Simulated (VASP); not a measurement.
# MnIr (P4/mmm) in VASP: single point with r2SCAN+U

Aim: the single point of MnIr with r2SCAN+U.

Everything below comes from runs of VASP 6.6.1. Logs are shortened: lines on timing, memory, paths and dates and some standing lists are left out, and cuts for length are marked.

### 1 The cell of the first run

The structure is tetragonal, space group P4/mmm (No. 123). The conventional cell has a = 2.751 Å, b = 2.751 Å, c = 3.676 Å, α = 90.00°, β = 90.00°, γ = 90.00°. Within 3.5 Å of Mn (site symmetry 4/mmm) lie 8 Ir at 2.68 Å and 4 Mn at 2.75 Å. Ir (site symmetry 4/mmm) has 8 Mn at 2.68 Å and 4 Ir at 2.75 Å within 3.5 Å.

### 2 Single point, r2SCAN+U, collinear spin, ferromagnetic start

POSCAR

```
MnIr
1.0
    3.8900640000      0.0000000000      0.0000000000
    0.0000000000      3.8900640000      0.0000000000
    0.0000000000      0.0000000000      3.6761360000
Mn Ir
2 2
Direct
    0.0000000000      0.5000000000      0.5000000000
    0.5000000000      0.0000000000      0.5000000000
    0.0000000000      0.0000000000      0.0000000000
    0.5000000000      0.5000000000      0.0000000000
```

INCAR.step1

```
ALGO = Normal ; EDIFF = 1E-4
ENCUT = 520 ; GGA = PE
ISMEAR = -1 ; ISPIN = 2
ISYM = 0 ; LASPH = T
LCHARG = F ; LDAU = T
LDAUJ = 0.51 0 ; LDAUL = 2 -1
LDAUTYPE = 1 ; LDAUU = 7.79 0
LMAXMIX = 4 ; LREAL = F
LWAVE = T ; MAGMOM = 4.5 4.5 1 1
NBANDS = 34 ; NELM = 150
PREC = Accurate ; SIGMA = 0.0105
```

INCAR.step2

```
ALGO = Normal ; EDIFF = 1E-6
ENCUT = 520 ; ISIF = 2
ISMEAR = -1 ; ISPIN = 2
ISTART = 1 ; ISYM = 0
LASPH = T ; LCHARG = T
LDAU = T ; LDAUJ = 0.51 0
LDAUL = 2 -1 ; LDAUPRINT = 1
LDAUTYPE = 1 ; LDAUU = 7.79 0
LELF = T ; LMAXMIX = 4
LMIXTAU = T ; LORBIT = 11
LREAL = F ; LVHAR = T
LWAVE = F ; MAGMOM = 4.5 4.5 1 1
METAGGA = R2SCAN ; NBANDS = 34
NELM = 150 ; PREC = Accurate
SIGMA = 0.0105
```

KPOINTS

```
k-points
0
Gamma
  6 6 6
```

Potentials or basis: VASP PAW PBE potentials, release 64 (Mn_pv, Ir).

On the command line:

```sh
cat potpaw_PBE.64/Mn_pv/POTCAR potpaw_PBE.64/Ir/POTCAR > POTCAR
cp INCAR.step1 INCAR
mpirun -np 1 vasp_std > vasp.out
cp INCAR.step2 INCAR
mpirun -np 1 vasp_std > vasp.out
```

OUTCAR:

```text
EDIFF = 1E-6
   ENCUT = 520
   ISIF = 2
   ISMEAR = -1
   ISPIN = 2
   ISTART = 1
   ISYM = 0
   LASPH = T
   LORBIT = 11
   LREAL = F
   METAGGA = R2SCAN
   NELM = 150
   PREC = Accurate

 ion  position               nearest neighbor table
   1  0.000  0.500  0.500-   3 2.68   4 2.68   3 2.68   4 2.68   3 2.68   3 2.68   4 2.68   4 2.68
                             2 2.75   2 2.75   2 2.75   2 2.75
   2  0.500  0.000  0.500-   3 2.68   4 2.68   3 2.68   4 2.68   4 2.68   4 2.68   3 2.68   3 2.68
                             1 2.75   1 2.75   1 2.75   1 2.75
   3  0.000  0.000  0.000-   1 2.68   2 2.68   1 2.68   2 2.68   1 2.68   1 2.68   2 2.68   2 2.68
                             4 2.75   4 2.75   4 2.75   4 2.75
   4  0.500  0.500  0.000-   1 2.68   2 2.68   1 2.68   2 2.68   2 2.68   2 2.68   1 2.68   1 2.68
                             3 2.75   3 2.75   3 2.75   3 2.75

IMPORTANT INFORMATION: All symmetrisations will be switched off!
NOSYMM: (Re-)initialisation of all symmetry stuff for point group C_1.

----------------------------------------------------------------------------------------

                                     Primitive cell

  volume of cell :      55.6295

  direct lattice vectors                    reciprocal lattice vectors
     3.890064000  0.000000000  0.000000000     0.257065179  0.000000000  0.000000000
     0.000000000  3.890064000  0.000000000     0.000000000  0.257065179  0.000000000
     0.000000000  0.000000000  3.676136000     0.000000000  0.000000000  0.272024756

  length of vectors
     3.890064000  3.890064000  3.676136000     0.257065179  0.257065179  0.272024756

  position of ions in fractional coordinates (direct lattice)
     0.000000000  0.500000000  0.500000000
     0.500000000  0.000000000  0.500000000
     0.000000000  0.000000000  0.000000000
     0.500000000  0.500000000  0.000000000

  ion indices of the primitive-cell ions
   primitive index   ion index
                 1           1
                 2           2
                 3           3
                 4           4

----------------------------------------------------------------------------------------
[... 170 lines left out ...]
  o =  0.0616  v =  0.0000  0.0000  0.0000  0.0000  0.0000 -0.0000 -0.0005  0.0000 -1.0000 -0.0000      0.0000  0.0000  0.0000  0.0000  0.0000  0.0000  0.0000  0.0000  0.0000  0.0000
  o =  0.0616  v =  0.0000  0.0000  0.0000  0.0000  0.0000  0.0000  1.0000  0.0000 -0.0005 -0.0000      0.0000  0.0000  0.0000  0.0000  0.0000  0.0000  0.0000  0.0000  0.0000  0.0000
  o =  0.9311  v = -0.0000 -1.0000  0.0000  0.0009  0.0000  0.0000  0.0000  0.0000  0.0000  0.0000      0.0000  0.0000  0.0000  0.0000  0.0000  0.0000  0.0000  0.0000  0.0000  0.0000
  o =  0.9311  v =  0.0000  0.0009 -0.0000  1.0000  0.0000  0.0000  0.0000  0.0000  0.0000  0.0000      0.0000  0.0000  0.0000  0.0000  0.0000  0.0000  0.0000  0.0000  0.0000  0.0000
  o =  0.9384  v =  0.0000  0.0000  0.0000 -0.0000  1.0000  0.0000  0.0000  0.0000  0.0000  0.0000      0.0000  0.0000  0.0000  0.0000  0.0000  0.0000  0.0000  0.0000  0.0000  0.0000
  o =  0.9483  v = -1.0000  0.0000  0.0000  0.0000  0.0000  0.0000  0.0000  0.0000  0.0000  0.0000      0.0000  0.0000  0.0000  0.0000  0.0000  0.0000  0.0000  0.0000  0.0000  0.0000
  o =  0.9549  v =  0.0000  0.0000  1.0000  0.0000 -0.0000  0.0000  0.0000  0.0000  0.0000  0.0000      0.0000  0.0000  0.0000  0.0000  0.0000  0.0000  0.0000  0.0000  0.0000  0.0000

 number of electron      43.9999938 magnetization       9.1237812

 Free energy of the ion-electron system (eV)
  ---------------------------------------------------
  ext. energy  EPLUGINS =         0.00000000
  ---------------------------------------------------
  free energy    TOTEN  =      -129.77498532 eV

  energy without entropy =     -129.77351801  energy(sigma->0) =     -129.77425166

 E-fermi :   9.0784     XC(G=0): -14.3504

 val. band max:        9.0658024197   @ k =   0.3333   0.1667   0.5000
 cond. band min:       9.0795277422   @ k =  -0.1667  -0.3333  -0.1667
 fundamental gap:      0.0137253225
 Fermi energy:         9.0783542270

 spin component 1

 k-point     1 :       0.0000    0.0000    0.0000
  band No.  band energies     occupation
      1     -43.6292      1.00000
      2     -43.6292      1.00000
      3     -43.5057      1.00000
      4     -43.5057      1.00000
      5     -43.4840      1.00000
      6     -43.4597      1.00000
[... 1769 lines left out ...]
     33      22.1185      0.00000
     34      22.5045      0.00000

 [... further k-points ...]
[... 5 lines left out ...]
  --------------------------------------------------------------------------------------
  -------------------------------------------------------------------------------------
  Total       10.1724724     10.1724717      8.6900778     -0.0000003     -0.0000000      0.0000003
  in kB      292.9759954    292.9759759    250.2817503     -0.0000093     -0.0000007      0.0000101
  external PRESSURE =     278.7445739 kB  Pullay stress =       0.0000000 kB

 VOLUME and BASIS-vectors are now :
 -----------------------------------------------------------------------------
  energy-cutoff  :      520.00
  volume of cell :       55.63
      direct lattice vectors                 reciprocal lattice vectors
     3.890064000  0.000000000  0.000000000     0.257065179  0.000000000  0.000000000
     0.000000000  3.890064000  0.000000000     0.000000000  0.257065179  0.000000000
     0.000000000  0.000000000  3.676136000     0.000000000  0.000000000  0.272024756

 POSITION                                       TOTAL-FORCE (eV/Angst)
 -----------------------------------------------------------------------------------
      0.00000      1.94503      1.83807         0.000000     -0.000000     -0.000000
      1.94503      0.00000      1.83807         0.000000      0.000000     -0.000000
      0.00000      0.00000      0.00000        -0.000000     -0.000000      0.000000
      1.94503      1.94503      0.00000        -0.000000      0.000000      0.000000
 -----------------------------------------------------------------------------------
    total drift:                                0.000001     -0.000000     -0.000000

  FREE ENERGIE OF THE ION-ELECTRON SYSTEM (eV)
  ---------------------------------------------------
  free  energy   TOTEN  =      -129.7749853154 eV

  energy  without entropy=     -129.7735180063  energy(sigma->0) =     -129.77425166

 total charge

# of ion       s       p       d       tot
------------------------------------------
    1        0.370   6.320   4.910  11.600
    2        0.370   6.320   4.910  11.600
    3        0.722   0.573   7.249   8.544
    4        0.722   0.573   7.249   8.544
--------------------------------------------------
tot          2.186  13.785  24.317  40.288

 magnetization (x)

# of ion       s       p       d       tot
------------------------------------------
    1        0.032   0.053   4.466   4.551
    2        0.032   0.053   4.466   4.551
    3       -0.058  -0.011  -0.063  -0.133
    4       -0.058  -0.011  -0.063  -0.133
--------------------------------------------------
tot         -0.053   0.084   8.805   8.837
```

OUTCAR.step1:

```text
EDIFF = 1E-4
   ENCUT = 520
   GGA = PE
   ISMEAR = -1
   ISPIN = 2
[... 1983 lines left out ...]
      0.00000      1.94503      1.83807        -0.000008     -0.000002     -0.000002
      1.94503      0.00000      1.83807         0.000007     -0.000004      0.000004
      0.00000      0.00000      0.00000         0.000004      0.000004     -0.000000
      1.94503      1.94503      0.00000        -0.000003      0.000001     -0.000001
 -----------------------------------------------------------------------------------
    total drift:                               -0.000000      0.000003     -0.000002

  FREE ENERGIE OF THE ION-ELECTRON SYSTEM (eV)
  ---------------------------------------------------
  free  energy   TOTEN  =       -29.1650198387 eV

  energy  without entropy=      -29.1632615484  energy(sigma->0) =      -29.16414069
```

OSZICAR.step1:

```text
N       E                     dE             d eps       ncg     rms          rms(c)
DAV:   1     0.518032834917E+03    0.51803E+03   -0.23146E+04 15624   0.154E+03
DAV:   2     0.243715098286E+01   -0.51560E+03   -0.47943E+03 15250   0.463E+02
DAV:   3    -0.260878772687E+02   -0.28525E+02   -0.27327E+02 16850   0.127E+02
DAV:   4    -0.265917918841E+02   -0.50391E+00   -0.50197E+00 17044   0.163E+01
DAV:   5    -0.266018392977E+02   -0.10047E-01   -0.10046E-01 17492   0.235E+00    0.240E+01
DAV:   6    -0.288653214785E+02   -0.22635E+01   -0.15118E+01 16214   0.540E+01    0.239E+01
DAV:   7    -0.291520743152E+02   -0.28675E+00   -0.36151E+00 16364   0.219E+01    0.101E+01
DAV:   8    -0.291895040401E+02   -0.37430E-01   -0.28017E-01 17280   0.463E+00    0.668E+00
DAV:   9    -0.291659854650E+02    0.23519E-01   -0.73368E-02 17118   0.231E+00    0.259E+00
DAV:  10    -0.291652710140E+02    0.71445E-03   -0.14535E-02 16732   0.131E+00    0.789E-01
DAV:  11    -0.291650701834E+02    0.20083E-03   -0.46733E-03 15990   0.735E-01    0.188E-01
DAV:  12    -0.291650198387E+02    0.50345E-04   -0.35454E-04 15098   0.175E-01
   1 F= -.29165020E+02 E0= -.29164141E+02  d E =-.175829E-02  mag=     8.9035
```

It took 31 min on 1 thread of Oxide Virtual Turin-like, shared host; peak memory 0.39 GiB.

What came out:

```yaml
Free_energy: -129.7750 eV
Pressure: 27.9 GPa
Net_moment: 9.12 μB per cell
Site_moments: Mn +4.55; Ir -0.13 μB
Valence_electrons_inside_the_program's_atomic_spheres: Mn 11.60; Ir 8.54
```

Eigenvalues of the final occupation matrices:
```csv
site,spin,trace,eigenvalues
site 1 d,1,4.70,0.93 0.93 0.94 0.95 0.95
site 1 d,2,0.23,0.03 0.03 0.05 0.06 0.06
site 2 d,1,4.70,0.93 0.93 0.94 0.95 0.95
site 2 d,2,0.23,0.03 0.03 0.05 0.06 0.06
```

Caveat: the cell stands under pressure; the PAW data sets were made with another functional, which shifts forces and pressure a little; spin-orbit coupling is left out, which moves the levels of the heavy elements; the U is typed as a test and isn't derived for this compound. The state reached can hang on the start; a lower one may exist.
